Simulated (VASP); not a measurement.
# KCd6P4 in VASP: work function with PBE

Aim: the work function of KCd6P4 with PBE.

Everything below comes from runs of VASP 6.6.1. Logs are shortened: lines on timing, memory, paths and dates and some standing lists are left out, and cuts for length are marked.

### 1 The cell of the first run

The cell holds a slab with vacuum, 11 atoms: a = 4.353 Å, b = 4.353 Å, c = 29.027 Å, α = 90.00°, β = 90.00°, γ = 120.00°.

### 2 Work function, PBE (the (0 0 1) slab of KCd4P3, cut from the database cell, not relaxed)

INCAR reads:

```
SYSTEM = KCd6P4
  ALGO = Normal
  DIPOL = 0.5 0.5 0.500
  EDIFF = 1E-6
  ENCUT = 520
  GGA = PE
  IDIPOL = 3
  ISIF = 2
  ISMEAR = 0
  LASPH = .TRUE.
  LCHARG = .TRUE.
  LDIPOL = .TRUE.
  LELF = .TRUE.
  LREAL = .FALSE.
  LVACPOTAV = .TRUE.
  LVHAR = .TRUE.
  LWAVE = .FALSE.
  NELM = 80
  PREC = Accurate
  SIGMA = 0.05
```

KPOINTS reads:

```
k-points
0
G
  7 7 1
  0 0 0
```

POSCAR reads:

```
KCd6P4
1.0
    4.3534021682      0.0000000000      0.0000000000
   -2.1767010841      3.7701568705      0.0000000000
    0.0000000000      0.0000000000     29.0271552246
Cd P K
6 4 1
Direct
    0.0000000000      0.0000000000      0.2583787471
    0.3333333333      0.6666666667      0.3353234290
    0.6666666667      0.3333333333      0.4068806018
    0.3333333333      0.6666666667      0.5931193982
    0.6666666667      0.3333333333      0.6646765710
    0.0000000000      0.0000000000      0.7416212529
    0.6666666667      0.3333333333      0.2968510881
    0.3333333333      0.6666666667      0.4239735512
    0.6666666667      0.3333333333      0.5760264488
    0.3333333334      0.6666666667      0.7031489119
    0.0000000000      0.0000000000      0.5000000000
```

Potentials or basis: VASP PAW PBE potentials, release 64 (Cd, P, K_sv).

The run is started by

```sh
cat potpaw_PBE.64/Cd/POTCAR potpaw_PBE.64/P/POTCAR potpaw_PBE.64/K_sv/POTCAR > POTCAR
mpirun -np 1 vasp_std > vasp.out
```

OUTCAR:

```text
SYSTEM = KCd6P4
   EDIFF = 1E-6
   ENCUT = 520
   GGA = PE
   ISIF = 2
   ISMEAR = 0
   LASPH = .TRUE.
   LREAL = .FALSE.
   NELM = 80
   PREC = Accurate

 ion  position               nearest neighbor table
   1  0.000  0.000  0.258-   7 2.75   7 2.75   7 2.75   2 3.36   2 3.36   2 3.36
   2  0.333  0.667  0.335-   8 2.57   7 2.75   7 2.75   7 2.75   3 3.26   3 3.26   3 3.26   1 3.36
                             1 3.36   1 3.36
   3  0.667  0.333  0.407-   8 2.56   8 2.56   8 2.56   7 3.19   2 3.26   2 3.26   2 3.26  11 3.69
                            11 3.69  11 3.69
   4  0.333  0.667  0.593-   9 2.56   9 2.56   9 2.56  10 3.19   5 3.26   5 3.26   5 3.26  11 3.69
                            11 3.69  11 3.69
   5  0.667  0.333  0.665-   9 2.57  10 2.75  10 2.75  10 2.75   4 3.26   4 3.26   4 3.26   6 3.36
                             6 3.36   6 3.36
   6  0.000  0.000  0.742-  10 2.75  10 2.75  10 2.75   5 3.36   5 3.36   5 3.36
   7  0.667  0.333  0.297-   2 2.75   2 2.75   2 2.75   1 2.75   1 2.75   1 2.75   3 3.19
   8  0.333  0.667  0.424-   3 2.56   3 2.56   3 2.56   2 2.57  11 3.34  11 3.34  11 3.34
   9  0.667  0.333  0.576-   4 2.56   4 2.56   4 2.56   5 2.57  11 3.34  11 3.34  11 3.34
  10  0.333  0.667  0.703-   5 2.75   5 2.75   5 2.75   6 2.75   6 2.75   6 2.75   4 3.19
  11  0.000  0.000  0.500-   8 3.34   9 3.34   8 3.34   9 3.34   9 3.34   8 3.34   3 3.69   4 3.69
                             4 3.69   3 3.69   4 3.69   3 3.69

  LATTYP: Found a hexagonal cell.
 ALAT       =     4.3534021682
 C/A-ratio  =     6.6676943924

  Lattice vectors:

 A1 = (   4.3534021682,   0.0000000000,   0.0000000000)
 A2 = (  -2.1767010841,   3.7701568705,   0.0000000000)
 A3 = (   0.0000000000,   0.0000000000,  29.0271552246)

Analysis of symmetry for initial positions (statically):
=====================================================================
 Subroutine PRICEL returns:
 Original cell was already a primitive cell.

 Routine SETGRP: Setting up the symmetry group for a
 hexagonal supercell.

 Subroutine GETGRP returns: Found 12 space group operations
 (whereof 12 operations were pure point group operations)
 out of a pool of 24 trial point group operations.

The static configuration has the point symmetry D_3d.

Analysis of symmetry for dynamics (positions and initial velocities):
=====================================================================
 Subroutine PRICEL returns:
 Original cell was already a primitive cell.

 Routine SETGRP: Setting up the symmetry group for a
 hexagonal supercell.

 Subroutine GETGRP returns: Found 12 space group operations
 (whereof 12 operations were pure point group operations)
 out of a pool of 24 trial point group operations.

The dynamic configuration has the point symmetry D_3d.

 Subroutine INISYM returns: Found 12 space group operations
 (whereof 12 operations are pure point group operations),
 and found     1 'primitive' translations

----------------------------------------------------------------------------------------

                                     Primitive cell

  volume of cell :     476.4230

  direct lattice vectors                    reciprocal lattice vectors
     4.353402168  0.000000000  0.000000000     0.229705403  0.132620476  0.000000000
    -2.176701084  3.770156871  0.000000000     0.000000000  0.265240953  0.000000000
     0.000000000  0.000000000 29.027155225     0.000000000  0.000000000  0.034450500

  length of vectors
     4.353402168  4.353402168 29.027155225     0.265240953  0.265240953  0.034450500

  position of ions in fractional coordinates (direct lattice)
     0.000000000  0.000000000  0.258378747
     0.333333333  0.666666667  0.335323429
     0.666666667  0.333333333  0.406880602
     0.333333333  0.666666667  0.593119398
     0.666666667  0.333333333  0.664676571
     0.000000000  0.000000000  0.741621253
     0.666666667  0.333333333  0.296851088
     0.333333333  0.666666667  0.423973551
     0.666666667  0.333333333  0.576026449
     0.333333333  0.666666667  0.703148912
     0.000000000  0.000000000  0.500000000

  ion indices of the primitive-cell ions
   primitive index   ion index
                 1           1
                 2           2
                 3           3
                 4           4
                 5           5
                 6           6
                 7           7
                 8           8
                 9           9
                10          10
                11          11

----------------------------------------------------------------------------------------

 KPOINTS: k-points

Automatic generation of k-mesh.
 Grid dimensions read from file:
 generate k-points for:    7    7    1

 Generating k-lattice:

  Cartesian coordinates                     Fractional coordinates (reciprocal lattice)
     0.032815058  0.018945782  0.000000000     0.142857143  0.000000000  0.000000000
     0.000000000  0.037891565  0.000000000     0.000000000  0.142857143  0.000000000
     0.000000000  0.000000000  0.034450500     0.000000000  0.000000000  1.000000000

  Length of vectors
     0.037891565  0.037891565  0.034450500

  Shift w.r.t. Gamma in fractional coordinates (k-lattice)
     0.000000000  0.000000000  0.000000000

 Subroutine IBZKPT returns following result:
 ===========================================

 Found      8 irreducible k-points:

 Following reciprocal coordinates:
            Coordinates               Weight
  0.000000  0.000000  0.000000      1.000000
  0.142857  0.000000  0.000000      6.000000
  0.285714  0.000000  0.000000      6.000000
  0.428571  0.000000  0.000000      6.000000
  0.142857  0.142857  0.000000      6.000000
  0.285714  0.142857  0.000000     12.000000
  0.428571  0.142857  0.000000      6.000000
  0.285714  0.285714  0.000000      6.000000
   k-points           NKPTS =      8   k-points in BZ     NKDIM =      8   number of bands    NBANDS=     60
   number of dos      NEDOS =    301   number of ions     NIONS =     11
   total plane-waves  NPLWV = 221184
   dimension x,y,z NGX =    32 NGY =   32 NGZ =  216
   dimension x,y,z NGXF=    64 NGYF=   64 NGZF=  432
   ions per type =               6   4   1
   NGX,Y,Z   is equivalent  to a cutoff of  12.22, 12.22, 12.37 a.u.
   NGXF,Y,Z  is equivalent  to a cutoff of  24.44, 24.44, 24.74 a.u.
 SYSTEM =  KCd6P4
   PREC   = accura    normal or accurate (medium, high low for compatibility)
   ISTART =      0    job   : 0-new  1-cont  2-samecut
   ICHARG =      2    charge: 1-file 2-atom 10-const
   ISPIN  =      1    spin polarized calculation?
   LNONCOLLINEAR =      F non collinear calculations
   LSORBIT =      F    spin-orbit coupling
   LASPH  =      T    aspherical Exc in radial PAW
   ENCUT  =  520.0 eV  38.22 Ry    6.18 a.u.   8.09  8.09 53.97*2*pi/ulx,y,z
   NELM   =     80;   NELMIN=  2; NELMDL= -5     # of ELM steps
   EDIFF  = 0.1E-05   stopping-criterion for ELM
   LREAL  =      F    real-space projection
   EDIFFG = 0.1E-04   stopping-criterion for IOM
   NSW    =      0    number of steps for IOM
   IBRION =     -1    ionic relax: 0-MD 1-quasi-New 2-CG
   NFREE  =      0    steps in history (QN), initial steepest desc. (CG)
   ISIF   =      2    stress and relaxation
   ISYM   =      2    0-nonsym 1-usesym 2-fastsym
   POTIM  = 0.5000    time-step for ionic-motion
   TEBEG  =    0.0;   TEEND  =   0.0 temperature during run
   PSTRESS=    0.0 pullay stress
   NELECT =     101.0000    total number of electrons
   NUPDOWN=      -1.0000    fix difference up-down
   EMIN   =  10.00;   EMAX   =-10.00  energy-range for DOS
   EFERMI =   0.00;   METHOD = LEGACY
   ISMEAR =     0;   SIGMA  =   0.05  broadening in eV -4-tet -1-fermi 0-gaus
   EFERMI_NEDOS =   21; number of points for ismear=-14 and -15
   IALGO  =     38    algorithm
   IMIX   =      4    mixing-type and parameters
     AMIX     =   0.40;   BMIX     =  1.00
     AMIX_MAG =   1.60;   BMIX_MAG =  1.00
  volume/ion in A,a.u.               =      43.31       292.28
  Fermi-wavevector in a.u.,A,eV,Ry     =   0.976153  1.844661 12.964637  0.952874
  Thomas-Fermi vector in A             =   2.106749
   LORBIT       =      0    0 simple, 1 ext, 2 COOP (PROOUT), +10 PAW based schemes
   GGA     = PE    functional components
   LHFCALC =     F    Hartree Fock is set to
   AEXX    =    0.0000 exact exchange contribution
   IVDW    =     0    specifies the selected vdW correction
   LEPSILON=     F    determine dielectric tensor
   LRPA    =     F    only Hartree local field effects (RPA)
 non-spin polarized calculation
 Gauss-broadening in eV      SIGMA  =   0.05
  energy-cutoff  :      520.00
  volume of cell :      476.42
 maximum number of plane-waves:     12870
   NGX = 17   NGY = 17   NGZ =107

 dipolmoment           0.000000      0.000000     -0.000000 electrons x Angstroem

 number of electron     100.9999997 magnetization

 dipolmoment           0.000000      0.000000      0.000000 electrons x Angstroem

 Free energy of the ion-electron system (eV)
  ---------------------------------------------------
  ext. energy  EPLUGINS =         0.00000000
  ---------------------------------------------------
  free energy    TOTEN  =       -27.31030726 eV

  energy without entropy =      -27.30301947  energy(sigma->0) =      -27.30666337

 E-fermi :   0.3046     XC(G=0):  -5.8474

 val. band max:        0.2361746474   @ k =   0.2857   0.0000   0.0000
 cond. band min:       0.3065110575   @ k =   0.4286   0.1429   0.0000
 fundamental gap:      0.0703364100
 Fermi energy:         0.3046285433

 k-point     1 :       0.0000    0.0000    0.0000
  band No.  band energies     occupation
      1     -30.4293      2.00000
      2     -14.0156      2.00000
      3     -13.9097      2.00000
      4     -13.9097      2.00000
      5     -11.1423      2.00000
      6     -11.0977      2.00000
[... 493 lines left out ...]
     59       4.0015      0.00000
     60       4.0644      0.00000

------------------------ aborting loop because EDIFF is reached ----------------------------------------

  FORCE on cell =-STRESS in cart. coord.  units (eV):
  Direction    XX          YY          ZZ          XY          YZ          ZX
  --------------------------------------------------------------------------------------
  -------------------------------------------------------------------------------------
  Total        2.1557640      2.1557640      2.6208158      0.0000000      0.0000000      0.0000000
  in kB        7.2496844      7.2496844      8.8136215      0.0000000      0.0000000      0.0000000
  external PRESSURE =       7.7709968 kB  Pullay stress =       0.0000000 kB

 VOLUME and BASIS-vectors are now :
 -----------------------------------------------------------------------------
  energy-cutoff  :      520.00
  volume of cell :      476.42
      direct lattice vectors                 reciprocal lattice vectors
     4.353402168  0.000000000  0.000000000     0.229705403  0.132620476  0.000000000
    -2.176701084  3.770156871  0.000000000     0.000000000  0.265240953  0.000000000
     0.000000000  0.000000000 29.027155225     0.000000000  0.000000000  0.034450500

 POSITION                                       TOTAL-FORCE (eV/Angst)
 -----------------------------------------------------------------------------------
      0.00000      0.00000      7.50000         0.000000      0.000000      0.303472
     -0.00000      2.51344      9.73349         0.000000     -0.000000     -0.070326
      2.17670      1.25672     11.81059         0.000000     -0.000000      0.028738
     -0.00000      2.51344     17.21657        -0.000000     -0.000000     -0.028738
      2.17670      1.25672     19.29367        -0.000000      0.000000      0.070326
      0.00000      0.00000     21.52716         0.000000     -0.000000     -0.303472
      2.17670      1.25672      8.61674        -0.000000      0.000000     -0.628376
     -0.00000      2.51344     12.30675        -0.000000     -0.000000      0.230769
      2.17670      1.25672     16.72041         0.000000      0.000000     -0.230769
      0.00000      2.51344     20.41041         0.000000     -0.000000      0.628376
      0.00000      0.00000     14.51358         0.000000     -0.000000     -0.000000
 -----------------------------------------------------------------------------------
    total drift:                               -0.000000      0.000000      0.000000

  FREE ENERGIE OF THE ION-ELECTRON SYSTEM (eV)
  ---------------------------------------------------
  free  energy   TOTEN  =       -27.3103072640 eV

  energy  without entropy=      -27.3030194667  energy(sigma->0) =      -27.30666337

 vacuum level on the upper side and lower side of the slab         3.503         3.503
```

It took 4.6 min on 1 thread of AMD EPYC 9R45 (Zen 5), shared host; peak memory 0.59 GiB.

Results:

```yaml
Free_energy: -27.3103 eV
Largest_force: 0.628 eV/Å
Band_gap_on_the_k_mesh: none (metal or under the smearing width)
Work_function_of_the_upper_face: 3.20 eV
Work_function_of_the_lower_face: 3.20 eV
```

Forces on the atoms (eV/Å):
```
Cd   0.000  0.000  0.303
Cd   0.000  0.000 -0.070
Cd   0.000  0.000  0.029
Cd   0.000  0.000 -0.029
Cd   0.000  0.000  0.070
Cd   0.000  0.000 -0.303
P    0.000  0.000 -0.628
P    0.000  0.000  0.231
P    0.000  0.000 -0.231
P    0.000  0.000  0.628
K    0.000  0.000  0.000
```

Levels at points of the mesh, in eV from the Fermi level:
```tsv
k point	band 46	band 47	band 48	band 49	band 50	band 51	band 52	band 53	band 54	band 55
(0.00, 0.00, 0.00)	-1.14	-0.63	-0.63	-0.63	-0.52	-0.52	-0.23	0.48	0.59	1.35
```
